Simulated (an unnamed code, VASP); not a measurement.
## Cross-check of WC (Qusongite) between VASP and the unnamed code

One calculation is typed for both programs; each brings its own data sets. How far apart do they land? The cell is taken from a series of runs on this material, whose earlier steps may have relaxed, scaled, displaced or heated it; both programs get it as it stands.

Program: the unnamed code. Level of theory: plane waves, with VASP 6.6.1 beside it; r2SCAN. Results are calculated unless marked as measured.

## Step 1: Starting point

Symmetry: P-6m2, No. 187, hexagonal system. The conventional cell has a = 2.912 Å, b = 2.912 Å, c = 2.837 Å, α = 90.00°, β = 90.00°, γ = 120.00°. Nearest to W lie 6 C at 2.20 Å. Nearest to C lie 6 W at 2.20 Å. Farther neighbours are not listed.

## Step 2: unnamed code: zone-centre phonons, r2SCAN

The unnamed code runs on its PAW soft_1 files.

Second derivatives magnify differences that forces hide, and they need a tight electronic threshold.

input.yaml reads:

```yaml
crystal:
  lattice:
    - [2.9124714041, 0.0, 0.0]
    - [-1.456235702, 2.5222742237, 0.0]
    - [0.0, 0.0, 2.8368656262]
  atoms:
    - { symbol: W, position: [0.0, 0.0, 0.0] }
    - { symbol: C, position: [0.6666666667, 0.3333333333, 0.5] }
kpoints:
  mp_grid: { grid: [18, 18, 16] }
hamiltonian:
  xc: r2scan
  pseudopotentials: { kind: paw, paw: { folder: soft_1 } }
scf:
  occupations: { method: methfessel_paxton, width: 0.2 }
output:
  eigenvalues: true
phonons:
  method: dfpt
```

Started as:

```sh
$ dft run input.yaml --threads 4 --pin off --max-ram 16384MiB --backend cpu --events-out ev --progress --plain --runs-dir out
```

Numbers of over 12 decimals in the logs are rounded to 6 here.

Output:

```text
Engine: dft, aarch64-unknown-linux-gnu
Pseudopotentials: kind: paw
Pseudopotential: W, paw, valence charge 14, recommended cutoff 500 eV (meta_gga), soft_1/W.paw
Pseudopotential: C, paw, valence charge 4, recommended cutoff 500 eV (meta_gga), soft_1/C.paw
Functional definition: r2SCAN
  parameter k0 = 0.174
  parameter k1 = 0.065
  parameter a1 = 4.9479
  exchange = r2scan_x(k0 = k0, k1 = k1, a1 = a1)
  correlation = r2scan_c
Crystal: 2 atoms, lattice volume = 20.840 Å³
Basis set: ecut = 500 eV, 539 PW (Γ), exchange–correlation on 120×120×120 points (125 copies of the dense FFT grid, shifted against one another)
Bands: 13, of which v1, the nominal top of the filled ones, is band 9 counted from 1 (8 counted from 0)
Symmetry: 12 space group operations
k-points: 1379 of 5184 (irreducible under 2 space group operations, time reversal used)
Non-local potential: W, projectors of the file, l = 0: 3, l = 1: 2, l = 2: 2, l = 3: 1
Non-local potential: C, projectors of the file, l = 0: 2, l = 1: 2, l = 2: 1
PAW form: soft (Blöchl's): semilocal exchange-correlation on the pseudo side does not see the compensation charge
PAW frozen core: W, regenerated for the run's functional (the file was generated under x = pbe(κ = 0.804, μ = 0.219515), c = pbe(β = 0.066725))
PAW frozen core: C, regenerated for the run's functional (the file was generated under x = pbe(κ = 0.804, μ = 0.219515), c = pbe(β = 0.066725))
PAW one-centre angular grid: W, 590 points (default); XC on 160 Gauss nodes
PAW one-centre angular grid: C, 302 points (default); XC on 219 of its mesh's 2255 points in the sphere
Initial density: superposition of atomic densities (chi_scale 0.1, normalization cell, long waves kept (reshape's long-wave potential 0.00 eV rms))
Initial wavefunctions: pseudopotential atomic-orbital guess
Functional: x = r2scan, c = r2scan; τ floored in thin density (d = 2e-4 eV/Å³)
SCF iter   1: F=—  HF=-10651.134961 eV  |F-HF|=—  |Δ(HF+E_count)|=         —  Δρ=1.25e-1  dr2=4.41e0  dr2_τ=5.08e-1  ethr=3.10e-3  ⟨swp⟩=5.0  Hψ=87129  notcnv=0
preconditioner: auto → none  [metal: Δε(μ)=0.058 eV  Ē_g=11.250 eV  σ=0.200 eV  W_gap=0.23  n_scr=8 (ndim 8)  ℏωp=25.7 eV  f_vac=0.000  D(μ)=0.18/eV (n_scr^D=0)  sad-step TF]
SCF iter   2: F=—  HF=-10650.306959 eV  |F-HF|=—  |Δ(HF+E_count)|=   8.28e-1  S|Δr|=    0.00e0  Δρ=4.44e-2  dr2=4.46e-1  dr2_τ=1.00e-1  ethr=3.10e-3  ⟨swp⟩=2.7  Hψ=42427  notcnv=0
SCF iter   3: F=—  HF=-10650.270752 eV  |F-HF|=—  |Δ(HF+E_count)|=   3.62e-2  S|Δr|=    0.00e0  Δρ=1.10e-2  dr2=9.70e-3  dr2_τ=1.42e-3  ethr=2.48e-3  ⟨swp⟩=2.0  Hψ=32341  notcnv=0
SCF iter   4: F=—  HF=-10650.278311 eV  |F-HF|=—  |Δ(HF+E_count)|=   7.56e-3  S|Δr|=    0.00e0  Δρ=1.73e-3  dr2=4.92e-4  dr2_τ=1.13e-4  ethr=5.39e-5  ⟨swp⟩=2.2  Hψ=28501  notcnv=0
SCF iter   5: F=—  HF=-10650.278373 eV  |F-HF|=—  |Δ(HF+E_count)|=   6.16e-5  S|Δr|=    0.00e0  Δρ=2.45e-4  dr2=4.05e-6  dr2_τ=1.12e-6  ethr=2.73e-6  ⟨swp⟩=2.2  Hψ=29310  notcnv=0
SCF iter   6: F=—  HF=-10650.278379 eV  |F-HF|=—  |Δ(HF+E_count)|=   6.44e-6  S|Δr|=    0.00e0  Δρ=3.52e-5  dr2=1.54e-7  dr2_τ=2.14e-8  ethr=2.25e-8  ⟨swp⟩=2.0  Hψ=29308  notcnv=0
SCF iter   7: F=—  HF=-10650.278380 eV  |F-HF|=—  |Δ(HF+E_count)|=   5.44e-7  S|Δr|=    0.00e0  Δρ=4.14e-6  dr2=3.60e-9  dr2_τ=5.79e-10  ethr=8.56e-10  ⟨swp⟩=2.1  Hψ=25628  notcnv=0
SCF iter   8: F=—  HF=-10650.278380 eV  |F-HF|=—  |Δ(HF+E_count)|=  6.37e-11  S|Δr|=    0.00e0  Δρ=8.81e-7  dr2=1.39e-10  dr2_τ=1.77e-11  ethr=2.00e-11  ⟨swp⟩=2.5  Hψ=27800  notcnv=0
SCF iter   9: F=-10650.278380 eV  HF=-10650.278380 eV  |F-HF|=0.00e0  |Δ(HF+E_count)|=  1.00e-10  S|Δr|=    0.00e0  Δρ=1.47e-7  dr2=3.75e-12  dr2_τ=6.17e-13  ethr=1.00e-12  ⟨swp⟩=6.1  Hψ=79706  notcnv=0
the search or the solves at the SCF's close seem to have found levels that the self-consistency loop had missed (the run counts 2). By its estimate they hold under 1e-12 electrons; where the run keeps them, the occupations were computed again with them
SCF 1 converged in 9 iterations: F = -10650.278380 eV  dr2 = 3.75e-12
  greatest PAW one-centre occupation: 1.000 electrons in one spin orbital (limit 2), on the W atom at site 0 (counted from 0), in its partial waves of l = 0
DFPT response loops at Γ: preconditioner auto → Kerker (q_TF=auto, 2.662 Å⁻¹) (partly filled bands, converged f_vac=0.000); β = 1.00, the filter's whole step (`scf.mixing.beta` (0.50) is not read by the response loops under this deck's `scf.mixing.preconditioner`; to damp them name `kerker` or `kerker_dos`, under which they read `scf.mixing.beta`, and type it under 1.00, their step now; both keys bind the ground state too); Broyden in place of MSR1
SCF converged after 9 iterations
Stability not checked: this state was not tested for a lower state beside it, because cold or Methfessel-Paxton smearing, or corrected tetrahedra, fill the levels in a way that the test cannot read (fill_not_monotonic; see scf.lower_state_search)
Free energy (F): -10650.278380 eV
Harris-Foulkes:  -10650.278380 eV  (|F-HF|=0.00e0)
Internal energy: -10650.278441 eV  (E = F + TS)
E sigma→0 (E₀):  -10650.278395 eV
Entropy (-TS):   0.000062 eV (0.031 meV/atom)
Fermi energy:    20.230150 eV
--- Per-component energies (eV) ---
  E_band       = -78.944071
  E_kinetic    = 509.895075
  E_local      = -605.350012  (includes V_loc(G=0)·N_el)
  E_nonlocal   = -2.545065
  E_hartree    = 248.553238
  E_xc         = -297.699091
  E_vxc        = -317.396785  (∫ρ·V_xc dr)
  E_paw        = -8708.830147  (= ΣΔE_a)
  E_vpaw       = -176.984723  (= ΣTr[D̂ρ^β])
  E_aug_tail   = 0.000070  (compensation charges beyond the density's cutoff)
  E_vtau       = 16.330855  (kinetic-family band-sum trace: ∫τ·v_τ [+ j·A + Jᵃ·Aᵃ] dr)
  E_ewald      = -1793.689581
  E_core_change = -0.612928  (= ΣΔE_core)
  E_smearing   = 0.000062  (= −TS)
  E_closure    = 0.000000  (closes the sum)
  Σ components = -10650.278380   (vs F -10650.278380, Δ=0.00e0)
--- Band table (eV; the first three rows and the last of 1379) ---
  k-point 0: bands = [... 5 lower, 15.7743, 16.7514, 16.7514, 20.3449, 23.6351, 23.6351, 26.1645, 26.1645]
  k-point 1: bands = [... 5 lower, 15.7239, 16.7965, 16.7965, 20.3243, 23.2762, 23.2762, 26.3867, 26.3867]
  k-point 2: bands = [... 5 lower, 15.5203, 16.9286, 16.9286, 20.3594, 22.5169, 22.5169, 26.7090, 26.7090]
  k-point 1378: bands = [... 5 lower, 13.4668, 16.1374, 16.8262, 19.5928, 21.6552, 23.2951, 25.2167, 28.8299]
--- Phonons (Γ-DFPT): 4 representative perturbations + reference, on 1379 of 5184 k-points (Σ response iterations 26) ---
  k mesh reduced under 2 symmetry operations, with k and −k counted as one. Each operation leaves every solved perturbation unchanged. A smaller set is not considered because the functional reads the kinetic-energy density
  ASR residual: 1.002e-3 → 0.000e0 eV/Å²; symmetrization residual: 1.728e-6 eV/Å²
  ASR residual per site (eV/Å²): 6.99e-5 1.00e-3
  Γ frequencies (cm⁻¹): 0.00 0.00 0.00 569.27 614.52 614.52
  non-analytic LO–TO correction: not included (Born effective charges unavailable; polar crystals: no LO–TO splitting at Γ)
```

It took 2.4 min on 4 threads of Arm Neoverse V2, shared host; peak memory 1.7 GiB.

The column dr2 measures how far the density is from self-consistency, as an energy; F and HF (Harris–Foulkes) agree once it is small.

[end of part 1 of 2]

[Lines on the potential files, build, host, timing and source positions are cut from VASP's logs without a mark.]

[Logs are printed without paths, hosts, clocks, repeated set-up lines and the standing remarks that a program may print on its own settings, such as how far it seeks lower states.]

[Hosts, paths, dates, database ids (printed as entryN), source tags and the programs' standing remarks are cut or masked in the printed files.]

[VASP runs that did not converge can be left out without a line of their own.]
